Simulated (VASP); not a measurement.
# LiPt2 in VASP: a series of runs

Runs on LiPt2. Level: PBEsol+D3(BJ). Tasks: single point.

Program: VASP 6.6.1. These are calculated values, not measurements. Logs are shortened: lines on timing, memory, paths and dates and some standing lists are left out, and cuts for length are marked.

### Step 1. The cell of the first run

It takes space group Fd-3m (No. 227, cubic). The conventional cell has a = 7.600 Å, b = 7.600 Å, c = 7.600 Å, α = 90.00°, β = 90.00°, γ = 90.00°. Within 4.1 Å of Li (site symmetry -43m) lie 12 Pt at 3.15 Å and 4 Li at 3.29 Å. Pt (site symmetry -3m) has 6 Pt at 2.69 Å and 6 Li at 3.15 Å within 3.5 Å.

### Step 2. Single point, PBEsol+D3(BJ)

INCAR reads:

```
PREC = Accurate
ENCUT = 520
EDIFF = 1E-6
ISMEAR = 1
SIGMA = 0.1
LREAL = False
LASPH = True
NELM = 60
ALGO = Normal
ISIF = 2
LWAVE = False
LCHARG = False
GGA = PS
IVDW = 12
NBANDS = 32
```

KPOINTS reads:

```
regular mesh
0
Gamma
  5 5 5
```

POSCAR reads:

```
LiPt2
1.0
    0.0000000000      3.8000000000      3.8000000000
    3.8000000000      0.0000000000      3.8000000000
    3.8000000000      3.8000000000      0.0000000000
Li Pt
2 4
Direct
    0.0000000000      0.0000000000      0.0000000000
    0.2500000000      0.2500000000      0.2500000000
    0.6250000000      0.6250000000      0.6250000000
    0.1250000000      0.6250000000      0.6250000000
    0.6250000000      0.6250000000      0.1250000000
    0.6250000000      0.1250000000      0.6250000000
```

Potentials or basis: VASP PAW PBE potentials, release 64 (Li_sv, Pt).

Started as:

```sh
cat potpaw_PBE.64/Li_sv/POTCAR potpaw_PBE.64/Pt/POTCAR > POTCAR
mpirun -np 1 vasp_std > vasp.out
```

OUTCAR:

```text
PREC = Accurate
   ENCUT = 520
   EDIFF = 1E-6
   ISMEAR = 1
   LREAL = False
   LASPH = True
   NELM = 60
   ISIF = 2
   GGA = PS
   IVDW = 12
 IVDW          = 12

 ion  position               nearest neighbor table
   1  0.000  0.000  0.000-
   2  0.250  0.250  0.250-
   3  0.625  0.625  0.625-   4 2.69   5 2.69   6 2.69   5 2.69   6 2.69   4 2.69
   4  0.125  0.625  0.625-   3 2.69   5 2.69   6 2.69   3 2.69   5 2.69   6 2.69
   5  0.625  0.625  0.125-   3 2.69   3 2.69   4 2.69   6 2.69   6 2.69   4 2.69
   6  0.625  0.125  0.625-   3 2.69   5 2.69   3 2.69   4 2.69   5 2.69   4 2.69

  LATTYP: Found a face centered cubic cell.
 ALAT       =     7.6000000000

  Lattice vectors:

 A1 = (   0.0000000000,   3.8000000000,   3.8000000000)
 A2 = (   3.8000000000,   0.0000000000,   3.8000000000)
 A3 = (   3.8000000000,   3.8000000000,   0.0000000000)

Analysis of symmetry for initial positions (statically):
=====================================================================
 Subroutine PRICEL returns:
 Original cell was already a primitive cell.

 Routine SETGRP: Setting up the symmetry group for a
 face centered cubic supercell.

 Subroutine GETGRP returns: Found 48 space group operations
 (whereof 24 operations were pure point group operations)
 out of a pool of 48 trial point group operations.

The static configuration has the point symmetry T_d .
 The point group associated with its full space group is O_h .

Analysis of symmetry for dynamics (positions and initial velocities):
=====================================================================
 Subroutine PRICEL returns:
 Original cell was already a primitive cell.

 Routine SETGRP: Setting up the symmetry group for a
 face centered cubic supercell.

 Subroutine GETGRP returns: Found 48 space group operations
 (whereof 24 operations were pure point group operations)
 out of a pool of 48 trial point group operations.

The dynamic configuration has the point symmetry T_d .
 The point group associated with its full space group is O_h .

 Subroutine INISYM returns: Found 48 space group operations
 (whereof 24 operations are pure point group operations),
 and found     1 'primitive' translations

----------------------------------------------------------------------------------------

[... 85 lines left out ...]
   EDIFF  = 0.1E-05   stopping-criterion for ELM
   LREAL  =      F    real-space projection
   EDIFFG = 0.1E-04   stopping-criterion for IOM
   NSW    =      0    number of steps for IOM
   IBRION =     -1    ionic relax: 0-MD 1-quasi-New 2-CG
   NFREE  =      0    steps in history (QN), initial steepest desc. (CG)
   ISIF   =      2    stress and relaxation
   ISYM   =      2    0-nonsym 1-usesym 2-fastsym
   POTIM  = 0.5000    time-step for ionic-motion
   TEBEG  =    0.0;   TEEND  =   0.0 temperature during run
   PSTRESS=    0.0 pullay stress
   NELECT =      46.0000    total number of electrons
   NUPDOWN=      -1.0000    fix difference up-down
   EMIN   =  10.00;   EMAX   =-10.00  energy-range for DOS
   EFERMI =   0.00;   METHOD = LEGACY
   ISMEAR =     1;   SIGMA  =   0.10  broadening in eV -4-tet -1-fermi 0-gaus
   EFERMI_NEDOS =   21; number of points for ismear=-14 and -15
   IALGO  =     38    algorithm
   IMIX   =      4    mixing-type and parameters
     AMIX     =   0.40;   BMIX     =  1.00
     AMIX_MAG =   1.60;   BMIX_MAG =  1.00
  volume/ion in A,a.u.               =      18.29       123.43
  Fermi-wavevector in a.u.,A,eV,Ry     =   1.225182  2.315258 20.423301  1.501070
  Thomas-Fermi vector in A             =   2.360229
   LORBIT       =      0    0 simple, 1 ext, 2 COOP (PROOUT), +10 PAW based schemes
   GGA     = PS    functional components
   LHFCALC =     F    Hartree Fock is set to
   AEXX    =    0.0000 exact exchange contribution
   IVDW    =    12    specifies the selected vdW correction
   LEPSILON=     F    determine dielectric tensor
   LRPA    =     F    only Hartree local field effects (RPA)
 non-spin polarized calculation
 Methfessel and Paxton  Order N= 1 SIGMA  =   0.10
  energy-cutoff  :      520.00
  volume of cell :      109.74
 maximum number of plane-waves:      2964
   NGX = 19   NGY = 19   NGZ = 19

 number of electron      45.9999987 magnetization

 Free energy of the ion-electron system (eV)
  ---------------------------------------------------
  ext. energy  EPLUGINS =         0.00000000
  ---------------------------------------------------
  free energy    TOTEN  =       -33.43399366 eV

  energy without entropy =      -33.43019209  energy(sigma->0) =      -33.43272647

 E-fermi :   5.2022     XC(G=0): -10.6129

 val. band max:        5.1977730711   @ k =  -0.4000   0.4000   0.2000
 cond. band min:       5.3177860130   @ k =   0.2000   0.0000   0.0000
 fundamental gap:      0.1200129420
 Fermi energy:         5.2022388188

 k-point     1 :       0.0000    0.0000    0.0000
  band No.  band energies     occupation
      1     -39.9247      2.00000
      2     -39.9196      2.00000
      3      -3.1450      2.00000
      4      -0.1458      2.00000
      5      -0.1458      2.00000
      6      -0.1458      2.00000
[... 339 lines left out ...]
     31      13.5878      0.00000
     32      14.0291      0.00000

------------------------ aborting loop because EDIFF is reached ----------------------------------------

 Edisp (eV)   -2.54643

 E8    (eV) :    -1.7211

  FORCE on cell =-STRESS in cart. coord.  units (eV):
  Direction    XX          YY          ZZ          XY          YZ          ZX
  --------------------------------------------------------------------------------------
  -------------------------------------------------------------------------------------
  Total     -10.89149   -10.89149   -10.89149     0.00000     0.00000    -0.00000
  in kB    -159.00728  -159.00728  -159.00728     0.00000     0.00000    -0.00000
  external pressure =     -159.01 kB  Pullay stress =        0.00 kB

 VOLUME and BASIS-vectors are now :
 -----------------------------------------------------------------------------
  energy-cutoff  :      520.00
  volume of cell :      109.74
      direct lattice vectors                 reciprocal lattice vectors
     0.000000000  3.800000000  3.800000000    -0.131578947  0.131578947  0.131578947
     3.800000000  0.000000000  3.800000000     0.131578947 -0.131578947  0.131578947
     3.800000000  3.800000000  0.000000000     0.131578947  0.131578947 -0.131578947

 POSITION                                       TOTAL-FORCE (eV/Angst)
 -----------------------------------------------------------------------------------
      0.00000      0.00000      0.00000        -0.000000     -0.000000     -0.000000
      1.90000      1.90000      1.90000         0.000000      0.000000      0.000000
      4.75000      4.75000      4.75000         0.000000     -0.000000     -0.000000
      4.75000      2.85000      2.85000         0.000000     -0.000000      0.000000
      2.85000      2.85000      4.75000         0.000000     -0.000000      0.000000
      2.85000      4.75000      2.85000         0.000000     -0.000000     -0.000000
 -----------------------------------------------------------------------------------
    total drift:                                0.000000      0.000000      0.000000

  FREE ENERGIE OF THE ION-ELECTRON SYSTEM (eV)
  ---------------------------------------------------
  free  energy   TOTEN  =       -35.9804249298 eV

  energy  without entropy=      -35.9766233574  energy(sigma->0) =      -35.97915774
```

stdout:

```text
POSCAR found type information on POSCAR LiPt
 POSCAR found :  2 types and       6 ions
 scaLAPACK will be used
 -----------------------------------------------------------------------------
|                                                                             |
|                                                                             |
|     You enforced a specific xc type in the INCAR file but a different       |
|     I HOPE YOU KNOW WHAT YOU ARE DOING!                                     |
|                                                                             |
 -----------------------------------------------------------------------------

 LDA part: xc-table for (Slater+PW92), standard interpolation
 POSCAR, INCAR and KPOINTS ok, starting setup
 FFT: planning ... GRIDC
 FFT: planning ... GRID_SOFT
 FFT: planning ... GRID
 WAVECAR not read
 entering main loop
```

Wall time 16 s (1 thread of Intel Xeon 6975P-C (Granite Rapids), shared host); peak memory 0.25 GiB.

Results:

```yaml
Free_energy: -35.9804 eV
Band_gap_on_the_k_mesh: zero (bands 23 and 24 overlap by 1.90 eV)
Dispersion_energy_per_atom: -0.424 eV
```

Levels at points of the mesh, in eV from the Fermi level:
```
           k point  band 19  band 20  band 21  band 22  band 23  band 24  band 25  band 26  band 27  band 28
(0.00, 0.00, 0.00)    -0.68    -0.68     1.22     1.22     1.22     1.27     1.89     1.89     1.89     4.88
```

Caveat: the cutoff is under 1.25 times the usual one of these potentials, so pressure, stress and relaxed cells hold a basis-set (Pulay) error; the PAW data sets were made with another functional, which shifts forces and pressure a little; spin-orbit coupling is left out, which moves the levels of the heavy elements.

### Step 3. Single point, PBEsol+D3(BJ)

INCAR reads:

```
SYSTEM = LiPt2
PREC     = Accurate       ! precision mode
ENCUT    = 520            ! plane-wave cutoff, eV
EDIFF    = 1E-6           ! SCF threshold, eV
ISMEAR   = 1              ! smearing method
SIGMA    = 0.1            ! smearing width, eV
LREAL    = .False.        ! projectors in reciprocal space
LASPH    = .True.         ! aspherical terms in the spheres
NELM     = 100            ! most SCF steps
ALGO     = Normal         ! electronic algorithm
ISIF     = 2              ! what is computed and relaxed
LWAVE    = .False.        ! write WAVECAR
LCHARG   = .False.        ! write CHGCAR
GGA      = PS             ! functional
IVDW     = 12             ! dispersion correction
NBANDS   = 32             ! bands
```

KPOINTS reads:

```
regular mesh
0
Gamma
  5 5 5
  0 0 0
```

Edit POSCAR of step 2 so:

```diff
@@ -10,3 +10,3 @@
     0.2500000000      0.2500000000      0.2500000000
-    0.6250000000      0.6250000000      0.6250000000
+    0.6118421053      0.6118421053      0.6381578947
     0.1250000000      0.6250000000      0.6250000000
```

Potentials or basis: VASP PAW PBE potentials, release 64 (Li_sv, Pt).

Started as:

```sh
cat potpaw_PBE.64/Li_sv/POTCAR potpaw_PBE.64/Pt/POTCAR > POTCAR
mpirun -np 1 vasp_std > vasp.out
```

It took 56 s on 1 thread of Intel Xeon 6975P-C (Granite Rapids), shared host; peak memory 0.3 GiB.

Results (log left out):

| Property | Result |
| --- | --- |
| Free energy | -35.9464 eV |
| Largest force | 0.905 eV/Å |
| Band gap on the k mesh | zero (bands 23 and 24 overlap by 1.89 eV) |
| Dispersion energy per atom | -0.424 eV |

Forces in eV/Å, atoms in the order of the input:
```
Li   0.008  0.008 -0.003
Li   0.009  0.009 -0.009
Pt   0.409  0.409  0.696
Pt   0.089 -0.426 -0.347
Pt  -0.089 -0.089  0.010
Pt  -0.426  0.089 -0.347
```

Levels at points of the mesh, in eV from the Fermi level:
```
           k point  band 19  band 20  band 21  band 22  band 23  band 24  band 25  band 26  band 27  band 28
(0.00, 0.00, 0.00)    -0.70    -0.69     1.07     1.19     1.22     1.38     1.88     1.89     1.90     4.87
```

Caveat: the cutoff is under 1.25 times the usual one of these potentials, so pressure, stress and relaxed cells hold a basis-set (Pulay) error; the PAW data sets were made with another functional, which shifts forces and pressure a little; spin-orbit coupling is left out, which moves the levels of the heavy elements.

### Step 4. Single point, PBEsol+D3(BJ)

INCAR reads:

```
PREC = Accurate ; ENCUT = 520
EDIFF = 1E-6 ; ISMEAR = 1
SIGMA = 0.1 ; LREAL = F
LASPH = T ; NELM = 100
ALGO = Normal ; ISIF = 2
LWAVE = F ; LCHARG = F
GGA = PS ; IVDW = 12
NBANDS = 32
```

KPOINTS reads:

```
regular mesh
0
Gamma
  5 5 5
```

Edit POSCAR of step 3 so:

```diff
@@ -10,3 +10,3 @@
     0.2500000000      0.2500000000      0.2500000000
-    0.6118421053      0.6118421053      0.6381578947
+    0.6184210526      0.6184210526      0.6315789474
     0.1250000000      0.6250000000      0.6250000000
```

Started as:

```sh
cat potpaw_PBE.64/Li_sv/POTCAR potpaw_PBE.64/Pt/POTCAR > POTCAR
mpirun -np 1 vasp_std > vasp.out
```

Wall time 54 s (1 thread of Intel Xeon 6975P-C (Granite Rapids), shared host); peak memory 0.3 GiB.

The run converged. Its results:

| Item | Value |
| --- | --- |
| Free energy | -35.9721 eV |
| Largest force | 0.442 eV/Å |
| Band gap on the k mesh | zero (bands 23 and 24 overlap by 1.90 eV) |
| Dispersion energy per atom | -0.424 eV |

Forces on the atoms (eV/Å):
```
Li   0.004  0.004 -0.002
Li   0.004  0.004 -0.004
Pt   0.203  0.203  0.336
Pt   0.045 -0.211 -0.170
Pt  -0.045 -0.045  0.009
Pt  -0.211  0.045 -0.170
```

Levels at points of the mesh, in eV from the Fermi level:
| k point | band 20 | band 21 | band 22 | band 23 | band 24 | band 25 | band 26 | band 27 |
| --- | --- | --- | --- | --- | --- | --- | --- | --- |
| (0.00, 0.00, 0.00) | -0.68 | 1.16 | 1.22 | 1.22 | 1.32 | 1.89 | 1.89 | 1.89 |

Caveat: the cutoff is under 1.25 times the usual one of these potentials, so pressure, stress and relaxed cells hold a basis-set (Pulay) error; the PAW data sets were made with another functional, which shifts forces and pressure a little; spin-orbit coupling is left out, which moves the levels of the heavy elements.

### Step 5. The runs side by side

```tsv
cell	gap on the mesh (eV)	largest force (eV/Å)
as given, atomic positions A	none	-
as given, atomic positions B	none	0.90
as given, atomic positions C	none	0.44
```

Alike in all rows: task single point; level PBEsol+D3(BJ); potentials or basis VASP PAW PBE potentials, release 64 (Li_sv, Pt); no spin polarisation; k mesh 5 × 5 × 5; cutoff (eV) 520; smearing methfessel-paxton 0.1 eV.

Caveats: the cutoff is under 1.25 times the usual one of these potentials, so pressure, stress and relaxed cells hold a basis-set (Pulay) error; the PAW data sets were made with another functional, which shifts forces and pressure a little; spin-orbit coupling is left out, which moves the levels of the heavy elements.

Absolute energies hang on the potentials; compare differences alone.

The gap in the log of VASP goes by the Fermi energy; the results here count the filled bands.